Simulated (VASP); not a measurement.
# SrAl2H2 (P-3m1) in VASP: a series of runs, part 2 of 2

VASP 6.6.1. Earlier steps stand in the parts before.

### 3 Single point, PBEsol (strain +0.030 along x and y, -0.030 along z)

Input file INCAR:

```
SYSTEM = SrAl2H2
PREC = Accurate
ENCUT = 520
EDIFF = 1E-6
ISMEAR = 0
SIGMA = 0.15
LREAL = .False.
LASPH = .True.
NELM = 60
ALGO = Normal
ISIF = 2
LWAVE = .False.
LCHARG = .True.
GGA = PS
LELF = .True.
LVHAR = .True.
NBANDS = 17
```

Input file KPOINTS:

```
regular mesh
0
Gamma
  12 12 10
  0 0 0
```

Input file POSCAR:

```
SrAl2H2
1.0
    4.6610568771      0.0000000000      0.0000000000
   -2.3305284386      4.0365936641      0.0000000000
    0.0000000000      0.0000000000      4.5797580000
Sr Al H
1 2 2
Direct
    0.0000000000      0.0000000000      0.0000000000
    0.3333333333      0.6666666667      0.4589000000
    0.6666666667      0.3333333333      0.5411000000
    0.3333333333      0.6666666667      0.0976000000
    0.6666666667      0.3333333333      0.9024000000
```

Potentials or basis: VASP PAW PBE potentials, release 64 (Sr_sv, Al, H).

Started as:

```sh
> cat potpaw_PBE.64/Sr_sv/POTCAR potpaw_PBE.64/Al/POTCAR potpaw_PBE.64/H/POTCAR > POTCAR
> mpirun -np 1 vasp_std > vasp.out
```

OUTCAR:

```text
SYSTEM = SrAl2H2
   PREC = Accurate
   ENCUT = 520
   EDIFF = 1E-6
   ISMEAR = 0
   LREAL = .False.
   LASPH = .True.
   NELM = 60
   ISIF = 2
   GGA = PS

 ion  position               nearest neighbor table
   1  0.000  0.000  0.000-   4 2.73   5 2.73   5 2.73   4 2.73   5 2.73   4 2.73   2 3.41   3 3.41
                             2 3.41   3 3.41   3 3.41   2 3.41   3 3.66   2 3.66   3 3.66   2 3.66
   2  0.333  0.667  0.459-   4 1.65   3 2.72   3 2.72   3 2.72   1 3.41   1 3.41   1 3.41   1 3.66
                             1 3.66   1 3.66
   3  0.667  0.333  0.541-   5 1.65   2 2.72   2 2.72   2 2.72   1 3.41   1 3.41   1 3.41   1 3.66
                             1 3.66   1 3.66
   4  0.333  0.667  0.098-   2 1.65   1 2.73   1 2.73   1 2.73
   5  0.667  0.333  0.902-   3 1.65   1 2.73   1 2.73   1 2.73

  LATTYP: Found a hexagonal cell.
 ALAT       =     4.6610568771
 C/A-ratio  =     0.9825578449

  Lattice vectors:

 A1 = (   4.6610568771,   0.0000000000,   0.0000000000)
 A2 = (  -2.3305284386,   4.0365936641,   0.0000000000)
 A3 = (   0.0000000000,   0.0000000000,   4.5797580000)

Analysis of symmetry for initial positions (statically):
=====================================================================
 Subroutine PRICEL returns:
 Original cell was already a primitive cell.

 Routine SETGRP: Setting up the symmetry group for a
 hexagonal supercell.

 Subroutine GETGRP returns: Found 12 space group operations
 (whereof 12 operations were pure point group operations)
 out of a pool of 24 trial point group operations.

The static configuration has the point symmetry D_3d.

Analysis of symmetry for dynamics (positions and initial velocities):
=====================================================================
 Subroutine PRICEL returns:
 Original cell was already a primitive cell.

 Routine SETGRP: Setting up the symmetry group for a
 hexagonal supercell.

 Subroutine GETGRP returns: Found 12 space group operations
 (whereof 12 operations were pure point group operations)
 out of a pool of 24 trial point group operations.

The dynamic configuration has the point symmetry D_3d.

 Subroutine INISYM returns: Found 12 space group operations
 (whereof 12 operations are pure point group operations),
 and found     1 'primitive' translations

----------------------------------------------------------------------------------------

                                     Primitive cell

  volume of cell :      86.1672

  direct lattice vectors                    reciprocal lattice vectors
     4.661056877  0.000000000  0.000000000     0.214543617  0.123866815  0.000000000
    -2.330528439  4.036593664  0.000000000     0.000000000  0.247733630  0.000000000
     0.000000000  0.000000000  4.579758000     0.000000000  0.000000000  0.218352149

  length of vectors
     4.661056877  4.661056877  4.579758000     0.247733630  0.247733630  0.218352149

  position of ions in fractional coordinates (direct lattice)
     0.000000000  0.000000000  0.000000000
     0.333333333  0.666666667  0.458900000
     0.666666667  0.333333333  0.541100000
     0.333333333  0.666666667  0.097600000
     0.666666667  0.333333333  0.902400000

  ion indices of the primitive-cell ions
[... 36 lines left out ...]
  0.083333  0.000000  0.000000      6.000000
  0.166667 -0.000000  0.000000      6.000000
  0.250000  0.000000  0.000000      6.000000
  0.333333 -0.000000  0.000000      6.000000
  0.416667 -0.000000  0.000000      6.000000
[... 16 lines left out ...]
  0.166667 -0.000000  0.100000      6.000000
  0.000000  0.166667  0.100000      6.000000
 [... further k-points ...]
   k-points           NKPTS =    162   k-points in BZ     NKDIM =    162   number of bands    NBANDS=     17
   number of dos      NEDOS =    301   number of ions     NIONS =      5
   total plane-waves  NPLWV =  46656
   dimension x,y,z NGX =    36 NGY =   36 NGZ =   36
   dimension x,y,z NGXF=    72 NGYF=   72 NGZF=   72
   ions per type =               1   2   2
   NGX,Y,Z   is equivalent  to a cutoff of  12.84, 12.84, 13.07 a.u.
   NGXF,Y,Z  is equivalent  to a cutoff of  25.68, 25.68, 26.14 a.u.
 SYSTEM =  SrAl2H2
   PREC   = accura    normal or accurate (medium, high low for compatibility)
   ISTART =      0    job   : 0-new  1-cont  2-samecut
   ICHARG =      2    charge: 1-file 2-atom 10-const
   ISPIN  =      1    spin polarized calculation?
   LNONCOLLINEAR =      F non collinear calculations
   LSORBIT =      F    spin-orbit coupling
   LASPH  =      T    aspherical Exc in radial PAW
   ENCUT  =  520.0 eV  38.22 Ry    6.18 a.u.   8.67  8.67  8.52*2*pi/ulx,y,z
   NELM   =     60;   NELMIN=  2; NELMDL= -5     # of ELM steps
   EDIFF  = 0.1E-05   stopping-criterion for ELM
   LREAL  =      F    real-space projection
   EDIFFG = 0.1E-04   stopping-criterion for IOM
   NSW    =      0    number of steps for IOM
   IBRION =     -1    ionic relax: 0-MD 1-quasi-New 2-CG
   NFREE  =      0    steps in history (QN), initial steepest desc. (CG)
   ISIF   =      2    stress and relaxation
   ISYM   =      2    0-nonsym 1-usesym 2-fastsym
   POTIM  = 0.5000    time-step for ionic-motion
   TEBEG  =    0.0;   TEEND  =   0.0 temperature during run
   PSTRESS=    0.0 pullay stress
   NELECT =      18.0000    total number of electrons
   NUPDOWN=      -1.0000    fix difference up-down
   EMIN   =  10.00;   EMAX   =-10.00  energy-range for DOS
   EFERMI =   0.00;   METHOD = LEGACY
   ISMEAR =     0;   SIGMA  =   0.15  broadening in eV -4-tet -1-fermi 0-gaus
   EFERMI_NEDOS =   21; number of points for ismear=-14 and -15
   IALGO  =     38    algorithm
   IMIX   =      4    mixing-type and parameters
     AMIX     =   0.40;   BMIX     =  1.00
     AMIX_MAG =   1.60;   BMIX_MAG =  1.00
  volume/ion in A,a.u.               =      17.23       116.30
  Fermi-wavevector in a.u.,A,eV,Ry     =   0.971371  1.835625 12.837928  0.943561
  Thomas-Fermi vector in A             =   2.101582
   LORBIT       =      0    0 simple, 1 ext, 2 COOP (PROOUT), +10 PAW based schemes
   GGA     = PS    functional components
   LHFCALC =     F    Hartree Fock is set to
   AEXX    =    0.0000 exact exchange contribution
   IVDW    =     0    specifies the selected vdW correction
   LEPSILON=     F    determine dielectric tensor
   LRPA    =     F    only Hartree local field effects (RPA)
 non-spin polarized calculation
 Gauss-broadening in eV      SIGMA  =   0.15
  energy-cutoff  :      520.00
  volume of cell :       86.17
 maximum number of plane-waves:      2337
 NGX is ok and might be reduce to    36
   NGX = 17   NGY = 17   NGZ = 17

 number of electron      18.0000003 magnetization

 Free energy of the ion-electron system (eV)
  ---------------------------------------------------
  ext. energy  EPLUGINS =         0.00000000
  ---------------------------------------------------
  free energy    TOTEN  =       -18.04213880 eV

  energy without entropy =      -18.03984059  energy(sigma->0) =      -18.04098969

 E-fermi :   3.8326     XC(G=0):  -9.0941

 val. band max:        3.8050060352   @ k =   0.0833   0.0000   0.5000
 cond. band min:       3.8430173075   @ k =   0.3333  -0.0000   0.1000
 fundamental gap:      0.0380112723
 Fermi energy:         3.8325502046

 k-point     1 :       0.0000    0.0000    0.0000
  band No.  band energies     occupation
      1     -31.9120      2.00000
      2     -13.9335      2.00000
      3     -13.9224      2.00000
      4     -13.9224      2.00000
      5      -4.8106      2.00000
      6      -0.4727      2.00000
[... 457 lines left out ...]
      4     -13.9269      2.00000
      5      -4.4856      2.00000
      6      -0.9596      2.00000
[... 9 lines left out ...]
     16       8.4854      0.00000
     17       8.5776      0.00000

 [... further k-points ...]

------------------------ aborting loop because EDIFF is reached ----------------------------------------

  FORCE on cell =-STRESS in cart. coord.  units (eV):
  Direction    XX          YY          ZZ          XY          YZ          ZX
  --------------------------------------------------------------------------------------
  -------------------------------------------------------------------------------------
  Total       -2.4748075     -2.4748075      1.1528713      0.0000000     -0.0000000      0.0000000
  in kB      -46.0161252    -46.0161252     21.4362802      0.0000000     -0.0000000      0.0000000
  external PRESSURE =     -23.5319901 kB  Pullay stress =       0.0000000 kB

 VOLUME and BASIS-vectors are now :
 -----------------------------------------------------------------------------
  energy-cutoff  :      520.00
  volume of cell :       86.17
      direct lattice vectors                 reciprocal lattice vectors
     4.661056877  0.000000000  0.000000000     0.214543617  0.123866815  0.000000000
    -2.330528439  4.036593664  0.000000000     0.000000000  0.247733630  0.000000000
     0.000000000  0.000000000  4.579758000     0.000000000  0.000000000  0.218352149

 POSITION                                       TOTAL-FORCE (eV/Angst)
 -----------------------------------------------------------------------------------
      0.00000      0.00000      0.00000         0.000000     -0.000000      0.000000
     -0.00000      2.69106      2.10165        -0.000000      0.000000      0.562943
      2.33053      1.34553      2.47811         0.000000     -0.000000     -0.562943
     -0.00000      2.69106      0.44698        -0.000000     -0.000000     -0.571582
      2.33053      1.34553      4.13277        -0.000000      0.000000      0.571582
 -----------------------------------------------------------------------------------
    total drift:                               -0.000000      0.000000     -0.000000

  FREE ENERGIE OF THE ION-ELECTRON SYSTEM (eV)
  ---------------------------------------------------
  free  energy   TOTEN  =       -18.0421388023 eV

  energy  without entropy=      -18.0398405871  energy(sigma->0) =      -18.04098969
```

stdout:

```text
POSCAR found type information on POSCAR SrAlH
 POSCAR found :  3 types and       5 ions
 scaLAPACK will be used
 -----------------------------------------------------------------------------
|                                                                             |
|                                                                             |
|     You enforced a specific xc type in the INCAR file but a different       |
|     I HOPE YOU KNOW WHAT YOU ARE DOING!                                     |
|                                                                             |
 -----------------------------------------------------------------------------

 LDA part: xc-table for (Slater+PW92), standard interpolation
 POSCAR, INCAR and KPOINTS ok, starting setup
 FFT: planning ... GRIDC
 FFT: planning ... GRID_SOFT
 FFT: planning ... GRID
 WAVECAR not read
 entering main loop
```

Run time: 3.3 min. Hardware: 1 thread of Intel Xeon 6975P-C, shared host; peak memory 0.39 GiB.

Results:

| Quantity | Value |
| --- | --- |
| Free energy | -18.0421 eV |
| Pressure | -2.4 GPa |
| Largest force | 0.572 eV/Å |
| Band gap on the k mesh | zero (band 9 reaches 4.17 eV, above the bottom of band 10 at 3.77 eV) |

Forces in eV/Å, atoms in the order of the input:
```
Sr   0.000  0.000  0.000
Al   0.000  0.000  0.563
Al   0.000  0.000 -0.563
H    0.000  0.000 -0.572
H    0.000  0.000  0.572
```

Levels at points of the mesh, in eV from the Fermi level:
```
           k point  band 6  band 7  band 8  band 9  band 10  band 11  band 12  band 13
(0.00, 0.00, 0.00)   -4.31   -2.91   -0.72   -0.72     0.45     2.50     2.50     3.63
(0.50, 0.00, 0.00)   -6.38   -2.67   -1.61   -1.08    -0.06     2.15     2.63     2.78
(0.00, 0.00, 0.50)   -6.76   -2.52    0.34    0.34     0.92     0.92     1.19     1.71
(0.50, 0.00, 0.50)   -5.68   -4.05   -3.59   -1.39     1.27     2.60     3.54     4.41
```

Caveat: the cell differs from its parent crystal (strain +0.030 along x and y, -0.030 along z); the PAW data sets were made with another functional, which shifts forces and pressure a little.

### 4 Single point, PBEsol (strain +0.030 along x and y, +0.000 along z)

Input file INCAR:

```
SYSTEM = SrAl2H2
PREC     = Accurate       ! precision mode
ENCUT    = 520            ! plane-wave cutoff, eV
EDIFF    = 1E-6           ! SCF threshold, eV
ISMEAR   = 0              ! smearing method
SIGMA    = 0.15           ! smearing width, eV
LREAL    = .FALSE.        ! projectors in reciprocal space
LASPH    = .TRUE.         ! aspherical terms in the spheres
NELM     = 80             ! most SCF steps
ALGO     = Normal         ! electronic algorithm
ISIF     = 2              ! what is computed and relaxed
LWAVE    = .FALSE.        ! write WAVECAR
LCHARG   = .FALSE.        ! write CHGCAR
GGA      = PS             ! functional
NBANDS   = 17             ! bands
```

Input file KPOINTS:

```
regular mesh
0
G
  12 12 10
  0 0 0
```

Changes to POSCAR since step 3:

```diff
@@ -4,3 +4,3 @@
    -2.3305284386      4.0365936641      0.0000000000
-    0.0000000000      0.0000000000      4.5797580000
+    0.0000000000      0.0000000000      4.7214000000
 Sr Al H
```

Started as:

```sh
> cat potpaw_PBE.64/Sr_sv/POTCAR potpaw_PBE.64/Al/POTCAR potpaw_PBE.64/H/POTCAR > POTCAR
> mpirun -np 1 vasp_std > vasp.out
```

It took 3.4 min on 1 thread of Intel Xeon 6975P-C, shared host; peak memory 0.39 GiB.

Results (log left out):

* Free energy: -18.0454 eV
* Pressure: -3.8 GPa
* Largest force: 0.217 eV/Å
* Band gap on the k mesh: zero (band 9 reaches 4.01 eV, above the bottom of band 10 at 3.57 eV)

Forces on the atoms (eV/Å):
```
Sr   0.000  0.000  0.000
Al   0.000  0.000  0.217
Al   0.000  0.000 -0.217
H    0.000  0.000 -0.158
H    0.000  0.000  0.158
```

Stress tensor (GPa, compression positive):
```
-4.85  0.00  0.00
 0.00 -4.85  0.00
 0.00  0.00 -1.63
```

Levels at points of the mesh, in eV from the Fermi level:
```csv
k point,band 5,band 6,band 7,band 8,band 9,band 10,band 11,band 12,band 13,band 14
"(0.00, 0.00, 0.00)",-8.51,-4.22,-3.06,-0.61,-0.61,0.38,2.53,2.53,3.61,3.65
"(0.50, 0.00, 0.00)",-6.84,-6.24,-2.70,-1.76,-1.04,-0.10,1.91,2.41,2.69,3.93
"(0.00, 0.00, 0.50)",-7.17,-6.66,-2.43,0.35,0.35,1.02,1.02,1.19,1.76,1.76
"(0.50, 0.00, 0.50)",-6.38,-5.60,-3.98,-3.59,-1.33,1.24,2.48,3.53,4.40,4.63
```

Caveat: the cell differs from its parent crystal (strain +0.030 along x and y, +0.000 along z); the PAW data sets were made with another functional, which shifts forces and pressure a little.

### 5 Single point, PBEsol (strain +0.030 along x and y, +0.030 along z)

Changes to INCAR since step 4:

```diff
@@ -3,3 +3,3 @@
 ENCUT    = 520            ! plane-wave cutoff, eV
-EDIFF    = 1E-6           ! SCF threshold, eV
+EDIFF    = 1E-7           ! SCF threshold, eV
 ISMEAR   = 0              ! smearing method
@@ -8,3 +8,3 @@
 LASPH    = .TRUE.         ! aspherical terms in the spheres
-NELM     = 80             ! most SCF steps
+NELM     = 60             ! most SCF steps
 ALGO     = Normal         ! electronic algorithm
```

Input file KPOINTS:

```
Automatic mesh
0
G
  12 12 10
  0 0 0
```

Changes to POSCAR since step 4:

```diff
@@ -4,3 +4,3 @@
    -2.3305284386      4.0365936641      0.0000000000
-    0.0000000000      0.0000000000      4.7214000000
+    0.0000000000      0.0000000000      4.8630420000
 Sr Al H
```

Started as:

```sh
> cat potpaw_PBE.64/Sr_sv/POTCAR potpaw_PBE.64/Al/POTCAR potpaw_PBE.64/H/POTCAR > POTCAR
> mpirun -np 1 vasp_std > vasp.out
```

It took 4.1 min on 1 thread of Intel Xeon 6975P-C, shared host; peak memory 0.4 GiB.

The run converged. Its results:

```
Free energy            : -17.9922 eV
Pressure               : -4.9 GPa
Largest force          : 0.165 eV/Å
Band gap on the k mesh : zero (band 9 reaches 3.86 eV, above the bottom of band 10 at 3.39 eV)
```

Forces in eV/Å, atoms in the order of the input:
```
Sr   0.000  0.000  0.000
Al   0.000  0.000 -0.038
Al   0.000  0.000  0.038
H    0.000  0.000  0.165
H    0.000  0.000 -0.165
```

Stress tensor (GPa, compression positive):
```
-5.07  0.00  0.00
 0.00 -5.07  0.00
 0.00  0.00 -4.70
```

Levels at points of the mesh, in eV from the Fermi level:
| k point | band 7 | band 8 | band 9 | band 10 | band 11 | band 12 |
| --- | --- | --- | --- | --- | --- | --- |
| (0.00, 0.00, 0.00) | -3.20 | -0.51 | -0.51 | 0.32 | 2.56 | 2.56 |
| (0.50, 0.00, 0.00) | -2.73 | -1.91 | -1.00 | -0.13 | 1.68 | 2.20 |
| (0.00, 0.00, 0.50) | -2.36 | 0.35 | 0.35 | 1.10 | 1.10 | 1.18 |
| (0.50, 0.00, 0.50) | -3.92 | -3.60 | -1.28 | 1.21 | 2.34 | 3.52 |

Caveat: the cell differs from its parent crystal (strain +0.030 along x and y, +0.030 along z); the PAW data sets were made with another functional, which shifts forces and pressure a little.

### 6 Overview

| cell | gap on the mesh (eV) | pressure (GPa) | largest force (eV/Å) |
| --- | --- | --- | --- |
| a = 4.525, b = 4.525, c = 4.863 Å, angles 90.0, 90.0, 120.0°, 5 atoms | none | -2.6 | 0.19 |
| a = 4.661, b = 4.661, c = 4.580 Å, angles 90.0, 90.0, 120.0°, 5 atoms | none | -2.4 | 0.57 |
| a = 4.661, b = 4.661, c = 4.721 Å, angles 90.0, 90.0, 120.0°, 5 atoms | none | -3.8 | 0.22 |
| a = 4.661, b = 4.661, c = 4.863 Å, angles 90.0, 90.0, 120.0°, 5 atoms | none | -4.9 | 0.17 |

Alike in all rows: task single point; level PBEsol; potentials or basis VASP PAW PBE potentials, release 64 (Sr_sv, Al, H); no spin polarisation; k mesh 12 × 12 × 10; cutoff (eV) 520; smearing gaussian 0.15 eV.

Caveats: the PAW data sets were made with another functional, which shifts forces and pressure a little.

Total energies depend on the potentials used, so only differences within one code and one set of settings carry meaning.
